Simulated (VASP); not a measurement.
# HgPt (P4/mmm) in VASP: notebook, part 2 of 2

VASP 6.6.1. Earlier steps stand in the parts before.

## Step 4: Single point, PBEsol (strain -0.015 along x and y, +0.015 along z)

INCAR reads:

```
ALGO = Fast
EDIFF = 1E-6
ENCUT = 520
GGA = PS
ISIF = 2
ISMEAR = 0
LASPH = T
LCHARG = F
LREAL = F
LWAVE = F
NBANDS = 18
NELM = 80
PREC = Accurate
SIGMA = 0.15
```

KPOINTS reads:

```
k-points
0
Gamma
  16 16 12
```

POSCAR reads:

```
HgPt
1.0
    2.9264350000      0.0000000000      0.0000000000
    0.0000000000      2.9264350000      0.0000000000
    0.0000000000      0.0000000000      3.8823750000
Hg Pt
1 1
Direct
    0.0000000000      0.0000000000      0.0000000000
    0.5000000000      0.5000000000      0.5000000000
```

Potentials or basis: VASP PAW PBE potentials, release 64 (Hg, Pt).

Started as:

```
> cat potpaw_PBE.64/Hg/POTCAR potpaw_PBE.64/Pt/POTCAR > POTCAR
> mpirun -np 1 vasp_std > vasp.out
```

OUTCAR:

```text
EDIFF = 1E-6
   ENCUT = 520
   GGA = PS
   ISIF = 2
   ISMEAR = 0
   LASPH = T
   LREAL = F
   NELM = 80
   PREC = Accurate

 ion  position               nearest neighbor table
   1  0.000  0.000  0.000-   2 2.84   2 2.84   2 2.84   2 2.84   2 2.84   2 2.84   2 2.84   2 2.84

   2  0.500  0.500  0.500-   1 2.84   1 2.84   1 2.84   1 2.84   1 2.84   1 2.84   1 2.84   1 2.84

  LATTYP: Found a simple tetragonal cell.
 ALAT       =     2.9264350000
 C/A-ratio  =     1.3266568367

  Lattice vectors:

 A1 = (   2.9264350000,   0.0000000000,   0.0000000000)
 A2 = (   0.0000000000,   2.9264350000,   0.0000000000)
 A3 = (   0.0000000000,   0.0000000000,   3.8823750000)

Analysis of symmetry for initial positions (statically):
=====================================================================
 Subroutine PRICEL returns:
 Original cell was already a primitive cell.

 Routine SETGRP: Setting up the symmetry group for a
 simple tetragonal supercell.

 Subroutine GETGRP returns: Found 16 space group operations
[... 162 lines left out ...]
  ---------------------------------------------------
  free energy    TOTEN  =        -7.50825153 eV

  energy without entropy =       -7.50152313  energy(sigma->0) =       -7.50488733

 E-fermi :   7.5259     XC(G=0): -13.0384

 val. band max:        7.5174075706   @ k =   0.3125   0.1250   0.4167
 cond. band min:       7.5313627977   @ k =   0.4375   0.3750   0.1667
 fundamental gap:      0.0139552272
 Fermi energy:         7.5258722211

 k-point     1 :       0.0000    0.0000    0.0000
  band No.  band energies     occupation
      1      -3.3517      2.00000
      2      -1.4356      2.00000
      3      -1.2244      2.00000
      4       0.4258      2.00000
      5       0.4258      2.00000
      6       1.1366      2.00000
[... 481 lines left out ...]
      5       0.4274      2.00000
      6       2.1541      2.00000
[... 10 lines left out ...]
     17      20.5871      0.00000
     18      21.5557      0.00000

 [... further k-points ...]

------------------------ aborting loop because EDIFF is reached ----------------------------------------

  FORCE on cell =-STRESS in cart. coord.  units (eV):
  Direction    XX          YY          ZZ          XY          YZ          ZX
  --------------------------------------------------------------------------------------
  -------------------------------------------------------------------------------------
  Total        1.5922259      1.5922259      1.4620581      0.0000000      0.0000000      0.0000000
  in kB       76.7255516     76.7255516     70.4530789      0.0000000      0.0000000      0.0000000
  external PRESSURE =      74.6347274 kB  Pullay stress =       0.0000000 kB

 VOLUME and BASIS-vectors are now :
 -----------------------------------------------------------------------------
  energy-cutoff  :      520.00
  volume of cell :       33.25
      direct lattice vectors                 reciprocal lattice vectors
     2.926435000  0.000000000  0.000000000     0.341712698  0.000000000  0.000000000
     0.000000000  2.926435000  0.000000000     0.000000000  0.341712698  0.000000000
     0.000000000  0.000000000  3.882375000     0.000000000  0.000000000  0.257574294

 POSITION                                       TOTAL-FORCE (eV/Angst)
 -----------------------------------------------------------------------------------
      0.00000      0.00000      0.00000         0.000000      0.000000      0.000000
      1.46322      1.46322      1.94119         0.000000      0.000000      0.000000
 -----------------------------------------------------------------------------------
    total drift:                                0.000000      0.000000     -0.000000

  FREE ENERGIE OF THE ION-ELECTRON SYSTEM (eV)
  ---------------------------------------------------
  free  energy   TOTEN  =        -7.5082515264 eV

  energy  without entropy=       -7.5015231338  energy(sigma->0) =       -7.50488733
```

OSZICAR:

```text
N       E                     dE             d eps       ncg     rms          rms(c)
DAV:   1     0.148326342271E+03    0.14833E+03   -0.11933E+04 11636   0.122E+03
DAV:   2    -0.468685250541E+01   -0.15301E+03   -0.14530E+03 11882   0.296E+02
DAV:   3    -0.789803992473E+01   -0.32112E+01   -0.31964E+01 13216   0.470E+01
DAV:   4    -0.791045833061E+01   -0.12418E-01   -0.12415E-01 12508   0.270E+00
DAV:   5    -0.791056754400E+01   -0.10921E-03   -0.10921E-03 12568   0.284E-01    0.146E+01
RMM:   6    -0.757029665157E+01    0.34027E+00   -0.44615E-01 11480   0.547E+00    0.982E+00
RMM:   7    -0.751500170793E+01    0.55295E-01   -0.15287E-01 11693   0.277E+00    0.221E+00
RMM:   8    -0.750907142612E+01    0.59303E-02   -0.15340E-02 12039   0.104E+00    0.597E-01
RMM:   9    -0.750827342933E+01    0.79800E-03   -0.12965E-03 12324   0.346E-01    0.103E-01
RMM:  10    -0.750825175564E+01    0.21674E-04   -0.12686E-04 12515   0.862E-02    0.277E-02
RMM:  11    -0.750825138387E+01    0.37177E-06   -0.22235E-05 12526   0.349E-02    0.972E-03
RMM:  12    -0.750825152639E+01   -0.14251E-06   -0.42980E-06 10732   0.169E-02
   1 F= -.75082515E+01 E0= -.75048873E+01  d E =-.672839E-02
```

It took 46 s on 1 thread of Intel Xeon 6975P-C (Granite Rapids), shared host; peak memory 0.31 GiB.

What came out:

| Property | Result |
| --- | --- |
| Free energy | -7.5083 eV |
| Pressure | 7.5 GPa |
| Band gap on the k mesh | zero (bands 11 and 12 overlap by 3.96 eV) |

Caveat: the cell differs from its parent crystal (strain -0.015 along x and y, +0.015 along z); the cell stands under pressure; the PAW data sets were made with another functional, which shifts forces and pressure a little; spin-orbit coupling is left out, which moves the levels of the heavy elements.

## Step 5: Single point, PBEsol (strain -0.015 along x and y, +0.030 along z)

INCAR reads:

```
  PREC = Accurate
  ENCUT = 520
  EDIFF = 1E-6
  ISMEAR = 0
  SIGMA = 0.15
  LREAL = False
  LASPH = True
  NELM = 80
  ALGO = Fast
  ISIF = 2
  LWAVE = False
  LCHARG = True
  GGA = PS
  LELF = True
  LVHAR = True
  NBANDS = 18
```

KPOINTS reads:

```
Automatic mesh
0
Gamma
  16 16 12
```

Changes to POSCAR since step 4:

```diff
@@ -4,3 +4,3 @@
     0.0000000000      2.9264350000      0.0000000000
-    0.0000000000      0.0000000000      3.8823750000
+    0.0000000000      0.0000000000      3.9397500000
 Hg Pt
```

Started as:

```
> cat potpaw_PBE.64/Hg/POTCAR potpaw_PBE.64/Pt/POTCAR > POTCAR
> mpirun -np 1 vasp_std > vasp.out
```

Wall time 48 s (1 thread of Intel Xeon 6975P-C (Granite Rapids), shared host); peak memory 0.31 GiB.

The run converged. Its results:

* Free energy: -7.5246 eV
* Pressure: 4.4 GPa
* Band gap on the k mesh: zero (bands 11 and 12 overlap by 3.92 eV)

Stress tensor (GPa, compression positive):
```
4.88 0.00 0.00
0.00 4.88 0.00
0.00 0.00 3.34
```

Levels at points of the mesh, in eV from the Fermi level:
| k point | band 7 | band 8 | band 9 | band 10 | band 11 | band 12 | band 13 | band 14 | band 15 | band 16 |
| --- | --- | --- | --- | --- | --- | --- | --- | --- | --- | --- |
| (0.00, 0.00, 0.00) | -4.08 | -3.15 | -1.12 | -1.12 | -0.75 | 0.97 | 6.11 | 8.92 | 8.92 | 14.59 |
| (0.50, 0.00, 0.00) | -4.17 | -3.89 | -3.29 | -2.28 | -1.61 | 1.06 | 8.23 | 9.31 | 9.83 | 10.51 |
| (0.50, 0.50, 0.00) | -1.60 | -1.60 | -1.36 | 0.02 | 0.02 | 0.20 | 4.22 | 5.72 | 9.08 | 9.95 |
| (0.00, 0.00, 0.50) | -6.25 | -4.50 | -2.59 | -2.09 | -2.09 | -0.88 | 13.81 | 13.81 | 14.53 | 14.53 |
| (0.50, 0.00, 0.50) | -3.68 | -2.00 | -1.56 | -1.23 | -1.12 | -1.03 | 2.56 | 3.28 | 13.65 | 13.94 |
| (0.50, 0.50, 0.50) | -4.43 | -4.43 | -1.75 | 0.20 | 2.00 | 5.54 | 5.88 | 5.88 | 5.99 | 5.99 |

Caveat: the cell differs from its parent crystal (strain -0.015 along x and y, +0.030 along z); the cell stands under pressure; the PAW data sets were made with another functional, which shifts forces and pressure a little; spin-orbit coupling is left out, which moves the levels of the heavy elements.

## Step 6: Single point, PBEsol (strain +0.015 along x and y, -0.030 along z)

INCAR reads:

```
PREC = Accurate ; ENCUT = 520
EDIFF = 1E-6 ; ISMEAR = 0
SIGMA = 0.15 ; LREAL = F
LASPH = T ; NELM = 60
ALGO = Fast ; ISIF = 2
LWAVE = F ; LCHARG = F
GGA = PS ; NBANDS = 18
```

KPOINTS reads:

```
regular mesh
0
Gamma
  16 16 12
```

POSCAR reads:

```
HgPt
1.0
    3.0155650000      0.0000000000      0.0000000000
    0.0000000000      3.0155650000      0.0000000000
    0.0000000000      0.0000000000      3.7102500000
Hg Pt
1 1
Direct
    0.0000000000      0.0000000000      0.0000000000
    0.5000000000      0.5000000000      0.5000000000
```

Potentials or basis: VASP PAW PBE potentials, release 64 (Hg, Pt).

Started as:

```
> cat potpaw_PBE.64/Hg/POTCAR potpaw_PBE.64/Pt/POTCAR > POTCAR
> mpirun -np 1 vasp_std > vasp.out
```

Run time: 42 s. Hardware: 1 thread of Intel Xeon 6975P-C (Granite Rapids), shared host; peak memory 0.3 GiB.

Results (log left out):

```yaml
Free_energy: -7.5111 eV
Pressure: 4.6 GPa
Band_gap_on_the_k_mesh: zero (bands 11 and 12 overlap by 3.87 eV)
```

Stress tensor (GPa, compression positive):
```
3.41 0.00 0.00
0.00 3.41 0.00
0.00 0.00 6.95
```

Levels at points of the mesh, in eV from the Fermi level:
| k point | band 7 | band 8 | band 9 | band 10 | band 11 | band 12 | band 13 | band 14 | band 15 | band 16 |
| --- | --- | --- | --- | --- | --- | --- | --- | --- | --- | --- |
| (0.00, 0.00, 0.00) | -3.87 | -2.99 | -1.30 | -1.30 | -1.12 | 2.08 | 7.33 | 7.79 | 7.79 | 14.74 |
| (0.50, 0.00, 0.00) | -3.99 | -3.97 | -3.85 | -2.64 | -1.90 | 0.44 | 9.33 | 10.43 | 10.64 | 11.09 |
| (0.50, 0.50, 0.00) | -1.69 | -1.54 | -1.54 | -0.53 | -0.53 | -0.34 | 3.87 | 4.77 | 9.71 | 10.36 |
| (0.00, 0.00, 0.50) | -6.11 | -4.48 | -2.49 | -2.49 | -2.17 | -1.35 | 13.49 | 13.49 | 13.68 | 13.96 |
| (0.50, 0.00, 0.50) | -3.46 | -1.95 | -1.61 | -1.43 | -1.28 | -1.16 | 2.74 | 2.95 | 13.10 | 13.34 |
| (0.50, 0.50, 0.50) | -4.66 | -4.66 | -1.63 | -0.33 | 1.32 | 4.63 | 5.87 | 5.87 | 6.23 | 6.23 |

Caveat: the cell differs from its parent crystal (strain +0.015 along x and y, -0.030 along z); the cell stands under pressure; the PAW data sets were made with another functional, which shifts forces and pressure a little; spin-orbit coupling is left out, which moves the levels of the heavy elements.

## Step 7: Overview

```csv
potentials or basis,cell,cutoff (eV),gap on the mesh (eV),pressure (GPa)
"VASP PAW PBE potentials, release 64 (Hg_sv_GW, Pt_sv_GW)","a = 2.926, b = 2.926, c = 3.710 Å, 2 atoms",570,none,16.3
"VASP PAW PBE potentials, release 64 (Hg_sv_GW, Pt_sv_GW)","a = 2.971, b = 2.971, c = 3.768 Å, 2 atoms",570,none,5.4
"VASP PAW PBE potentials, release 64 (Hg, Pt)","a = 2.926, b = 2.926, c = 3.882 Å, 2 atoms",520,none,7.5
"VASP PAW PBE potentials, release 64 (Hg, Pt)","a = 2.926, b = 2.926, c = 3.940 Å, 2 atoms",520,none,4.4
"VASP PAW PBE potentials, release 64 (Hg, Pt)","a = 3.016, b = 3.016, c = 3.710 Å, 2 atoms",520,none,4.6
```

Alike in all rows: task single point; level PBEsol; no spin polarisation; k mesh 16 × 16 × 12; smearing gaussian 0.15 eV.

Caveats: the cell stands under pressure; the PAW data sets were made with another functional, which shifts forces and pressure a little; spin-orbit coupling is left out, which moves the levels of the heavy elements.

Absolute energies hang on the potentials; compare differences alone.

The gap in the log of VASP goes by the Fermi energy; the results here count the filled bands.